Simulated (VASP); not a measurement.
# Fe2B: input slips in a magnetic run and what they do, part 2 of 2

Some runs on the magnet Fe2B get a fault in the input on purpose. Which of them show, and how? The starting structure is a measured crystal structure from the Crystallography Open Database. The reference starts from ferromagnetic moments.

VASP 6.6.1.

Results so far: reference 1.92 μB on Fe; starting moments of zero 0.00 μB on Fe.

The database entry behind the starting cell differs from later determinations by our own check (0.1 to 0.3 % short, probably kX units), so it need not match the best structure at ambient conditions.

**5. Run with spin polarisation switched off**

Level of this step: PBEsol, no spin polarisation; plane waves and PAW (Fe, B) (VASP).

A slip made on purpose: spin polarisation switched off. Against step 2 the input has no ISPIN and no MAGMOM (also changed: NELM, NBANDS and LMAXMIX).

Input file INCAR:

```
SYSTEM = Fe2B
PREC = Accurate
ENCUT = 400
EDIFF = 1E-06
NELM = 60
ISMEAR = 1
SIGMA = 0.15
LREAL = .FALSE.
ALGO = Normal
GGA = PS
NBANDS = 25
LORBIT = 11
LWAVE = .FALSE.
LCHARG = .FALSE.
KPAR = 4
```

Input file POSCAR:

```
Fe2B
1.0
   -2.5495000000      2.5495000000      2.1200000000
    2.5495000000     -2.5495000000      2.1200000000
    2.5495000000      2.5495000000     -2.1200000000
Fe B
4 2
Direct
    0.6670000000      0.8330000000      0.5000000000
    0.8330000000      0.3330000000      0.1660000000
    0.3330000000      0.1670000000      0.5000000000
    0.1670000000      0.6670000000      0.8340000000
    0.2500000000      0.2500000000      0.0000000000
    0.7500000000      0.7500000000      0.0000000000
```

Input file KPOINTS:

```
Automatic mesh
0
Gamma
10 10 10
0 0 0
```

The projector-augmented-wave data sets are Fe and B (PBE family, release 64).

Launch:

```
> mpirun -np 4 vasp_std
```

Log:

```text
[... set-up lines as in an earlier step ...]
 entering main loop
       N       E                     dE             d eps       ncg     rms          rms(c)
DAV:   1     0.236873777303E+03    0.23687E+03   -0.13843E+04  5100   0.154E+03
DAV:   2    -0.387433882117E+02   -0.27562E+03   -0.26772E+03  5101   0.371E+02
DAV:   3    -0.611739418098E+02   -0.22431E+02   -0.21465E+02  7457   0.121E+02
DAV:   4    -0.624710421077E+02   -0.12971E+01   -0.12529E+01  7355   0.299E+01
[...]
DAV:  12    -0.509886238714E+02    0.36288E-04   -0.22075E-04  8165   0.115E-01    0.992E-03
DAV:  13    -0.509886233578E+02    0.51357E-06   -0.10931E-05  5707   0.301E-02    0.258E-03
DAV:  14    -0.509886230047E+02    0.35311E-06   -0.76869E-07  2632   0.825E-03
   1 F= -.50988623E+02 E0= -.50986504E+02  d E =-.635555E-02
```

Elapsed: 19 s, on 4 MPI ranks of AMD EPYC 9R45, shared host; peak memory 0.78 GiB.

From OUTCAR (step 5):

```text
  Total      -10.2523229    -10.2523229     -8.0016661      0.0000000      0.0000000      0.0000000
  in kB     -298.0073493   -298.0073493   -232.5868328      0.0000000      0.0000000      0.0000000
  external PRESSURE =    -276.2005105 kB  Pullay stress =       0.0000000 kB

 POSITION                                       TOTAL-FORCE (eV/Angst)
 -----------------------------------------------------------------------------------
      1.69797      0.85153      2.12000         0.167441     -0.167441      0.000000
     -0.85153      1.69797      2.12000         0.167441      0.167441      0.000000
      0.85153      1.69797      0.00000        -0.167441      0.167441     -0.000000
      3.40103      0.85153      0.00000        -0.167441     -0.167441     -0.000000
      0.00000      0.00000      1.06000         0.000000      0.000000      0.000000
      0.00000      0.00000      3.18000         0.000000      0.000000      0.000000
 -----------------------------------------------------------------------------------
    total drift:                               -0.000000     -0.000000      0.000000

  FREE ENERGIE OF THE ION-ELECTRON SYSTEM (eV)
  ---------------------------------------------------
  free  energy   TOTEN  =       -50.9886230047 eV

  energy  without entropy=      -50.9822674584  energy(sigma->0) =      -50.98650449

[... 1 part as in an earlier step ...]

[... 2 further parts left out ...]
[key lines of the parts left out:]
E-fermi :   6.7485
```

Without spin polarisation there are no moments by construction; the energy lies +144.0 meV an atom from the reference.

**6. Run with a list of starting moments that is one short**

A slip made on purpose: a list of starting moments that is one short. Against step 2 the input has MAGMOM = 1 1 1 1 1 (also changed: NELM).

INCAR: that of step 5 with these lines changed.

```diff
@@ -10,3 +10,6 @@
 GGA = PS
-NBANDS = 25
+NBANDS = 28
+ISPIN = 2
+MAGMOM = 1 1 1 1 1
+LMAXMIX = 4
 LORBIT = 11
```

POSCAR is that of step 5.

KPOINTS is that of step 5.

Launch:

```
> mpirun -np 4 vasp_std
```

Log:

```text
running    4 mpi-ranks, on    1 nodes
[...]
-----------------------------------------------------------------------------
|                                                                             |
|     EEEEEEE  RRRRRR   RRRRRR   OOOOOOO  RRRRRR      ###     ###     ###     |
|     E        R     R  R     R  O     O  R     R     ###     ###     ###     |
|     E        R     R  R     R  O     O  R     R     ###     ###     ###     |
|     EEEEE    RRRRRR   RRRRRR   O     O  RRRRRR       #       #       #      |
|     E        R   R    R   R    O     O  R   R                               |
|     E        R    R   R    R   O     O  R    R      ###     ###     ###     |
|     EEEEEEE  R     R  R     R  OOOOOOO  R     R     ###     ###     ###     |
|                                                                             |
|     ERROR: You have set 5 value(s) for MAGMOM; however for                  |
|     spin-polarized calculations (ISPIN=2), MAGMOM has to be a list of       |
|     NIONS values. NIONS=6 in your calculation.                              |
|                                                                             |
|       ---->  I REFUSE TO CONTINUE WITH THIS SICK JOB ... BYE!!! <----       |
|                                                                             |
 -----------------------------------------------------------------------------

1
1
1
1
```

Run time: 3.6 s. Hardware: 4 MPI ranks.

VASP stopped with this message: “ERROR: You have set 5 value(s) for MAGMOM; however for spin-polarized calculations (ISPIN=2), MAGMOM has to be a list of NIONS values. NIONS=6 in your calculation”.

**7. Run with a total moment fixed by a leftover tag**

A slip made on purpose: a total moment fixed by a leftover tag. Against step 2 the input has NUPDOWN = 0 (also changed: NELM).

INCAR: that of step 6 with these lines changed.

```diff
@@ -12,3 +12,3 @@
 ISPIN = 2
-MAGMOM = 1 1 1 1 1
+MAGMOM = 3 3 3 3 0 0
 LMAXMIX = 4
@@ -18 +18,2 @@
 KPAR = 4
+NUPDOWN = 0
```

POSCAR is that of step 6.

KPOINTS is that of step 6.

Launch:

```
> mpirun -np 4 vasp_std
```

Log:

```text
[... set-up lines as in an earlier step ...]
 entering main loop
       N       E                     dE             d eps       ncg     rms          rms(c)
DAV:   1     0.245585079731E+03    0.24559E+03   -0.13960E+04 11424   0.141E+03
DAV:   2    -0.357158609150E+02   -0.28130E+03   -0.26880E+03 11428   0.337E+02
DAV:   3    -0.554511639993E+02   -0.19735E+02   -0.18282E+02 13540   0.108E+02
DAV:   4    -0.564176984755E+02   -0.96653E+00   -0.94811E+00 15228   0.232E+01
[...]
DAV:  12    -0.509886220054E+02    0.57973E-05   -0.13040E-04 13036   0.106E-01    0.275E-02
DAV:  13    -0.509886241269E+02   -0.21215E-05   -0.15292E-05 12892   0.345E-02    0.956E-03
DAV:  14    -0.509886232887E+02    0.83818E-06   -0.11221E-06  6788   0.101E-02
   1 F= -.50988623E+02 E0= -.50986505E+02  d E =-.635471E-02  mag=     0.0001
```

Elapsed: 38 s, on 4 MPI ranks; peak memory 1.1 GiB.

Parts of OUTCAR (step 7):

```text
  Total      -10.2530798    -10.2530798     -8.0022471      0.0000000      0.0000000      0.0000000
  in kB     -298.0293503   -298.0293503   -232.6037205      0.0000000      0.0000000      0.0000000
  external PRESSURE =    -276.2208070 kB  Pullay stress =       0.0000000 kB

 POSITION                                       TOTAL-FORCE (eV/Angst)
 -----------------------------------------------------------------------------------
      1.69797      0.85153      2.12000         0.167590     -0.167590     -0.000000
     -0.85153      1.69797      2.12000         0.167590      0.167590      0.000000
      0.85153      1.69797      0.00000        -0.167590      0.167590     -0.000000
      3.40103      0.85153      0.00000        -0.167590     -0.167590     -0.000000
      0.00000      0.00000      1.06000         0.000000     -0.000000     -0.000000
      0.00000      0.00000      3.18000         0.000000     -0.000000     -0.000000
 -----------------------------------------------------------------------------------
    total drift:                               -0.000000     -0.000000      0.000000

  FREE ENERGIE OF THE ION-ELECTRON SYSTEM (eV)
  ---------------------------------------------------
  free  energy   TOTEN  =       -50.9886232887 eV

  energy  without entropy=      -50.9822685756  energy(sigma->0) =      -50.98650505

 magnetization (x)
# of ion       s       p       d       tot
------------------------------------------
    1        0.000   0.000  -0.000  -0.000
    2        0.000   0.000  -0.000  -0.000
    3        0.000   0.000  -0.000  -0.000
    4        0.000   0.000  -0.000  -0.000
    5        0.000   0.000   0.000   0.000
    6        0.000   0.000   0.000   0.000
--------------------------------------------------
tot          0.000   0.000  -0.000  -0.000

[... 2 parts as in an earlier step ...]

[... 1 further part left out ...]
[key lines of the parts left out:]
E-fermi :   6.7483
```

A total moment fixed by a leftover tag: the moments inside the Fe spheres have a mean size of 0.00 μB, and the cell carries 0.00 μB.

**8. The runs compared**

```
                                         run            ended  mean size of the moment on Fe (μB)  cell (μB)  gap on the mesh (eV)  core minutes
                                   reference        converged                                1.92       7.43                  none           2.6
                    too few electronic steps    not converged                                   -          -                     -         0.973
                    starting moments of zero        converged                                 0.0        0.0                  none           3.6
              spin polarisation switched off        converged                                 0.0          -                  none          1.27
a list of starting moments that is one short  stopped by VASP                                   -          -                     -          0.24
      a total moment fixed by a leftover tag        converged                                 0.0        0.0                     -          2.53
```

Core minutes are wall time times ranks of the run shown, on a shared host.

**9. Outcome**

| Property | Result |
| --- | --- |
| mean size of the moment on Fe, reference | 1.92 μB |
| mean size of the moment on Fe, starting moments of zero | 0.00 μB |
| mean size of the moment on Fe, spin polarisation switched off | 0.00 μB |
| mean size of the moment on Fe, a total moment fixed by a leftover tag | 0.00 μB |
| run with too few electronic steps | not converged |
| run with a list of starting moments that is one short | stopped by VASP |

In words: VASP stopped by itself in the run with a list of starting moments that is one short. The run with too few electronic steps didn't converge. Finished, but with signs in the output that stand out against the reference: starting moments of zero, with the Fe moment changed from 1.92 to 0.00 μB and the energy by +144 meV an atom (signs: no moments, where the reference has up to 1.92 μB, a stress of up to 29.8 GPa and forces of up to 0.24 eV/Å); spin polarisation switched off, with the Fe moment changed from 1.92 to 0.00 μB and the energy by +144 meV an atom (signs: no moments, where the reference has up to 1.92 μB, a stress of up to 29.8 GPa and forces of up to 0.24 eV/Å); a total moment fixed by a leftover tag, with the Fe moment changed from 1.92 to 0.00 μB and the energy by +144 meV an atom (signs: a largest site moment of 0.00 μB against 1.92 μB, a stress of up to 29.8 GPa and forces of up to 0.24 eV/Å). Further runs on this material are not shown.

[Lines on the potential files, build, host, timing and source positions are cut from VASP's logs without a mark.]

[Logs are printed without paths, hosts, clocks, repeated set-up lines and the standing remarks that a program may print on its own settings, such as how far it seeks lower states.]

[Hosts, paths, dates, database ids (printed as entryN), source tags and the programs' standing remarks are cut or masked in the printed files.]
